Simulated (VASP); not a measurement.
# CrTe2 (P-3m1) in VASP: single point with PBEsol+D3(BJ)

Aim: the single point of CrTe2 with PBEsol+D3(BJ).

Everything below comes from runs of VASP 6.6.1. Logs are shortened: lines on timing, memory, paths and dates and some standing lists are left out, and cuts for length are marked.

## Step 1: The cell of the first run

It takes space group P-3m1 (No. 164, trigonal). Conventional cell: a = 3.682 Å, b = 3.682 Å, c = 5.791 Å, α = 90.00°, β = 90.00°, γ = 120.00°. Cr (site symmetry -3m) has 6 Te at 2.63 Å within 3.5 Å. Te (site symmetry 3m) has 3 Cr at 2.63 Å and 3 Te at 3.44 Å within 3.5 Å.

## Step 2: Single point, PBEsol+D3(BJ), collinear spin

The input, INCAR:

```
SYSTEM = CrTe2
PREC = Accurate
ENCUT = 500
EDIFF = 1E-6
ISMEAR = 0
SIGMA = 0.1
LREAL = .False.
LASPH = .True.
NELM = 200
ALGO = Normal
ISIF = 2
LWAVE = .False.
LCHARG = .False.
ISPIN = 2
MAGMOM = 2.78 -0.13 -0.13
LORBIT = 11
LMAXMIX = 4
GGA = PS
IVDW = 12
NBANDS = 23
GGA_COMPAT = .False.
```

The input, KPOINTS:

```
Automatic mesh
0
Gamma
  15 15 8
  0 0 0
```

The input, POSCAR:

```
CrTe2
1.0
    3.6816108354      0.0000000000      0.0000000000
   -1.8408054177      3.1883685103      0.0000000000
    0.0000000000      0.0000000000      5.7912004527
Cr Te
1 2
Direct
    0.0000000000      0.0000000000      0.5000000000
    0.3333333333      0.6666666667      0.2332364181
    0.6666666667      0.3333333333      0.7667635819
```

Potentials or basis: VASP PAW PBE potentials, release 64 (Cr_pv, Te).

Command:

```bash
$ cat potpaw_PBE.64/Cr_pv/POTCAR potpaw_PBE.64/Te/POTCAR > POTCAR
$ mpirun -np 1 vasp_std > vasp.out
```

OUTCAR:

```text
SYSTEM = CrTe2
   PREC = Accurate
   ENCUT = 500
   EDIFF = 1E-6
   ISMEAR = 0
   LREAL = .False.
   LASPH = .True.
   NELM = 200
   ISIF = 2
   ISPIN = 2
   LORBIT = 11
   GGA = PS
   IVDW = 12
 IVDW          = 12

 ion  position               nearest neighbor table
   1  0.000  0.000  0.500-   2 2.63   3 2.63   2 2.63   3 2.63   3 2.63   2 2.63
   2  0.333  0.667  0.233-   1 2.63   1 2.63   1 2.63   3 3.44   3 3.44   3 3.44
   3  0.667  0.333  0.767-   1 2.63   1 2.63   1 2.63   2 3.44   2 3.44   2 3.44

  LATTYP: Found a hexagonal cell.
 ALAT       =     3.6816108354
 C/A-ratio  =     1.5730072274

  Lattice vectors:

 A1 = (   3.6816108354,   0.0000000000,   0.0000000000)
 A2 = (  -1.8408054177,   3.1883685103,   0.0000000000)
 A3 = (   0.0000000000,   0.0000000000,   5.7912004527)

Analysis of symmetry for initial positions (statically):
=====================================================================
 Subroutine PRICEL returns:
 Original cell was already a primitive cell.

 Routine SETGRP: Setting up the symmetry group for a
 hexagonal supercell.

 Subroutine GETGRP returns: Found 12 space group operations
 (whereof 12 operations were pure point group operations)
 out of a pool of 24 trial point group operations.

The static configuration has the point symmetry D_3d.

Analysis of symmetry for dynamics (positions and initial velocities):
=====================================================================
 Subroutine PRICEL returns:
 Original cell was already a primitive cell.

 Routine SETGRP: Setting up the symmetry group for a
 hexagonal supercell.

 Subroutine GETGRP returns: Found 12 space group operations
 (whereof 12 operations were pure point group operations)
 out of a pool of 24 trial point group operations.

The dynamic configuration has the point symmetry D_3d.

Analysis of structural, dynamic, and magnetic symmetry:
=====================================================================
 Subroutine PRICEL returns:
 Original cell was already a primitive cell.

 Routine SETGRP: Setting up the symmetry group for a
 hexagonal supercell.

 Subroutine GETGRP returns: Found 12 space group operations
 (whereof 12 operations were pure point group operations)
 out of a pool of 24 trial point group operations.

The overall configuration has the point symmetry D_3d.

 Subroutine INISYM returns: Found 12 space group operations
 (whereof 12 operations are pure point group operations),
 and found     1 'primitive' translations

----------------------------------------------------------------------------------------

                                     Primitive cell

  volume of cell :      67.9790

  direct lattice vectors                    reciprocal lattice vectors
     3.681610835  0.000000000  0.000000000     0.271620235  0.156820016  0.000000000
    -1.840805418  3.188368510  0.000000000     0.000000000  0.313640031  0.000000000
     0.000000000  0.000000000  5.791200453     0.000000000  0.000000000  0.172675770

  length of vectors
     3.681610835  3.681610835  5.791200453     0.313640031  0.313640031  0.172675770

  position of ions in fractional coordinates (direct lattice)
     0.000000000  0.000000000  0.500000000
     0.333333333  0.666666667  0.233236418
     0.666666667  0.333333333  0.766763582

  ion indices of the primitive-cell ions
   primitive index   ion index
                 1           1
                 2           2
                 3           3

----------------------------------------------------------------------------------------

 KPOINTS: Automatic mesh

Automatic generation of k-mesh.
 Grid dimensions read from file:
 generate k-points for:   15   15    8

 Generating k-lattice:

  Cartesian coordinates                     Fractional coordinates (reciprocal lattice)
     0.018108016  0.010454668  0.000000000     0.066666667 -0.000000000  0.000000000
     0.000000000  0.020909335  0.000000000     0.000000000  0.066666667  0.000000000
     0.000000000  0.000000000  0.021584471     0.000000000  0.000000000  0.125000000

  Length of vectors
     0.020909335  0.020909335  0.021584471

  Shift w.r.t. Gamma in fractional coordinates (k-lattice)
     0.000000000  0.000000000  0.000000000

 Subroutine IBZKPT returns following result:
 ===========================================

 Found    192 irreducible k-points:

 Following reciprocal coordinates:
            Coordinates               Weight
  0.000000  0.000000  0.000000      1.000000
  0.066667 -0.000000  0.000000      6.000000
  0.133333  0.000000  0.000000      6.000000
  0.200000  0.000000  0.000000      6.000000
  0.266667  0.000000  0.000000      6.000000
  0.333333  0.000000  0.000000      6.000000
[... 16 lines left out ...]
  0.333333  0.200000  0.000000     12.000000
  0.400000  0.200000  0.000000      6.000000
 [... further k-points ...]
   k-points           NKPTS =    192   k-points in BZ     NKDIM =    192   number of bands    NBANDS=     23
   number of dos      NEDOS =    301   number of ions     NIONS =      3
   total plane-waves  NPLWV =  32928
   dimension x,y,z NGX =    28 NGY =   28 NGZ =   42
   dimension x,y,z NGXF=    56 NGYF=   56 NGZF=   84
   ions per type =               1   2
   NGX,Y,Z   is equivalent  to a cutoff of  12.64, 12.64, 12.06 a.u.
   NGXF,Y,Z  is equivalent  to a cutoff of  25.29, 25.29, 24.11 a.u.
 SYSTEM =  CrTe2
   PREC   = accura    normal or accurate (medium, high low for compatibility)
   ISTART =      0    job   : 0-new  1-cont  2-samecut
   ICHARG =      2    charge: 1-file 2-atom 10-const
   ISPIN  =      2    spin polarized calculation?
   LNONCOLLINEAR =      F non collinear calculations
   LSORBIT =      F    spin-orbit coupling
   LASPH  =      T    aspherical Exc in radial PAW
   ENCUT  =  500.0 eV  36.75 Ry    6.06 a.u.   6.71  6.71 10.56*2*pi/ulx,y,z
   NELM   =    200;   NELMIN=  2; NELMDL= -5     # of ELM steps
   EDIFF  = 0.1E-05   stopping-criterion for ELM
   LREAL  =      F    real-space projection
   EDIFFG = 0.1E-04   stopping-criterion for IOM
   NSW    =      0    number of steps for IOM
   IBRION =     -1    ionic relax: 0-MD 1-quasi-New 2-CG
   NFREE  =      0    steps in history (QN), initial steepest desc. (CG)
   ISIF   =      2    stress and relaxation
   ISYM   =      2    0-nonsym 1-usesym 2-fastsym
   POTIM  = 0.5000    time-step for ionic-motion
   TEBEG  =    0.0;   TEEND  =   0.0 temperature during run
   PSTRESS=    0.0 pullay stress
   NELECT =      24.0000    total number of electrons
   NUPDOWN=      -1.0000    fix difference up-down
   EMIN   =  10.00;   EMAX   =-10.00  energy-range for DOS
   EFERMI =   0.00;   METHOD = LEGACY
   ISMEAR =     0;   SIGMA  =   0.10  broadening in eV -4-tet -1-fermi 0-gaus
   EFERMI_NEDOS =   21; number of points for ismear=-14 and -15
   IALGO  =     38    algorithm
   IMIX   =      4    mixing-type and parameters
     AMIX     =   0.40;   BMIX     =  1.00
     AMIX_MAG =   1.60;   BMIX_MAG =  1.00
  volume/ion in A,a.u.               =      22.66       152.92
  Fermi-wavevector in a.u.,A,eV,Ry     =   1.157054  2.186515 18.215122  1.338774
  Thomas-Fermi vector in A             =   2.293669
   LORBIT       =     11    0 simple, 1 ext, 2 COOP (PROOUT), +10 PAW based schemes
   GGA     = PS    functional components
   LHFCALC =     F    Hartree Fock is set to
   AEXX    =    0.0000 exact exchange contribution
   IVDW    =    12    specifies the selected vdW correction
   LEPSILON=     F    determine dielectric tensor
   LRPA    =     F    only Hartree local field effects (RPA)
 spin polarized calculation
 Gauss-broadening in eV      SIGMA  =   0.10
  energy-cutoff  :      500.00
  volume of cell :       67.98
 maximum number of plane-waves:      1749
 NGX is ok and might be reduce to    28
   NGX = 13   NGY = 13   NGZ = 21

 number of electron      23.9999989 magnetization       2.3574307

 Free energy of the ion-electron system (eV)
  ---------------------------------------------------
  ext. energy  EPLUGINS =         0.00000000
  ---------------------------------------------------
  free energy    TOTEN  =       -17.70590746 eV

  energy without entropy =      -17.69841909  energy(sigma->0) =      -17.70216328

 E-fermi :   8.2275     XC(G=0): -10.7460

 val. band max:        8.2250503083   @ k =   0.2000   0.1333   0.5000
 cond. band min:       8.2276885931   @ k =   0.2667   0.0667   0.5000
 fundamental gap:      0.0026382848
 Fermi energy:         8.2274501245

 spin component 1

 k-point     1 :       0.0000    0.0000    0.0000
  band No.  band energies     occupation
      1     -35.4644      1.00000
      2     -35.4554      1.00000
      3     -35.4554      1.00000
      4      -5.1595      1.00000
      5      -2.6079      1.00000
      6       2.0341      1.00000
[... 15 lines left out ...]
     22      17.6767      0.00000
     23      18.7454      0.00000
[... 575 lines left out ...]
      1     -35.4698      1.00000
      2     -35.4627      1.00000
      3     -35.4604      1.00000
      4      -2.7380      1.00000
      5      -2.3477      1.00000
      6       2.8082      1.00000
[... 15 lines left out ...]
     22      18.8693      0.00000
     23      19.4083      0.00000

 [... further k-points ...]

 spin component 2

 k-point     1 :       0.0000    0.0000    0.0000
  band No.  band energies     occupation
      1     -33.0077      1.00000
      2     -32.9129      1.00000
      3     -32.9129      1.00000
      4      -5.1854      1.00000
      5      -2.6995      1.00000
      6       2.2193      1.00000
[... 15 lines left out ...]
     22      18.2512      0.00000
     23      18.9859      0.00000
[... 575 lines left out ...]
      1     -33.0027      1.00000
      2     -32.9302      1.00000
      3     -32.9217      1.00000
      4      -2.8207      1.00000
      5      -2.4102      1.00000
      6       3.0058      1.00000
[... 15 lines left out ...]
     22      19.0935      0.00000
     23      19.5077      0.00000

 [... further k-points ...]

------------------------ aborting loop because EDIFF is reached ----------------------------------------

 Edisp (eV)   -1.63037

 E8    (eV) :    -1.1005

  FORCE on cell =-STRESS in cart. coord.  units (eV):
  Direction    XX          YY          ZZ          XY          YZ          ZX
  --------------------------------------------------------------------------------------
  -------------------------------------------------------------------------------------
  Total      -0.17539    -0.17539    -0.11571     0.00000     0.00000     0.00000
  in kB      -4.13372    -4.13372    -2.72713     0.00000     0.00000     0.00000
  external pressure =       -3.66 kB  Pullay stress =        0.00 kB

 VOLUME and BASIS-vectors are now :
 -----------------------------------------------------------------------------
  energy-cutoff  :      500.00
  volume of cell :       67.98
      direct lattice vectors                 reciprocal lattice vectors
     3.681610835  0.000000000  0.000000000     0.271620235  0.156820016  0.000000000
    -1.840805418  3.188368510  0.000000000     0.000000000  0.313640031  0.000000000
     0.000000000  0.000000000  5.791200453     0.000000000  0.000000000  0.172675770

 POSITION                                       TOTAL-FORCE (eV/Angst)
 -----------------------------------------------------------------------------------
      0.00000      0.00000      2.89560         0.000000      0.000000      0.000000
     -0.00000      2.12558      1.35072         0.000000     -0.000000      0.022218
      1.84081      1.06279      4.44048        -0.000000      0.000000     -0.022218
 -----------------------------------------------------------------------------------
    total drift:                               -0.000000      0.000000      0.000000

  FREE ENERGIE OF THE ION-ELECTRON SYSTEM (eV)
  ---------------------------------------------------
  free  energy   TOTEN  =       -19.3362764427 eV

  energy  without entropy=      -19.3287880786  energy(sigma->0) =      -19.33253226

 total charge

# of ion       s       p       d       tot
------------------------------------------
    1        0.294   6.272   4.234  10.800
    2        1.387   1.971   0.057   3.416
    3        1.387   1.971   0.057   3.416
--------------------------------------------------
tot          3.068  10.215   4.348  17.631

 magnetization (x)

# of ion       s       p       d       tot
------------------------------------------
    1        0.036   0.022   2.494   2.552
    2       -0.004  -0.137   0.007  -0.134
    3       -0.004  -0.137   0.007  -0.134
--------------------------------------------------
tot          0.028  -0.252   2.508   2.284
```

Run time: 6.3 min. Hardware: 1 thread of Intel Xeon 8259CL, shared host; peak memory 0.53 GiB.

Results:

```
Free energy                                           : -19.3363 eV
Pressure                                              : -0.4 GPa
Largest force                                         : 0.022 eV/Å
Net moment                                            : 2.36 μB per cell
Site moments                                          : Cr +2.55; Te -0.13 μB
Valence electrons inside the program's atomic spheres : Cr 10.80; Te 3.42
Dispersion energy per atom                            : -0.543 eV
```

Forces on the atoms (eV/Å):
```
Cr   0.000  0.000  0.000
Te   0.000  0.000  0.022
Te   0.000  0.000 -0.022
```

Caveat: an empty level that is flat over the whole mesh marks a ghost state of the potentials, not a band; the PAW data sets were made with another functional, which shifts forces and pressure a little; spin-orbit coupling is left out, which moves the levels of the heavy elements; a cell with one magnetic atom can't hold antiferromagnetic order, which such compounds often take.
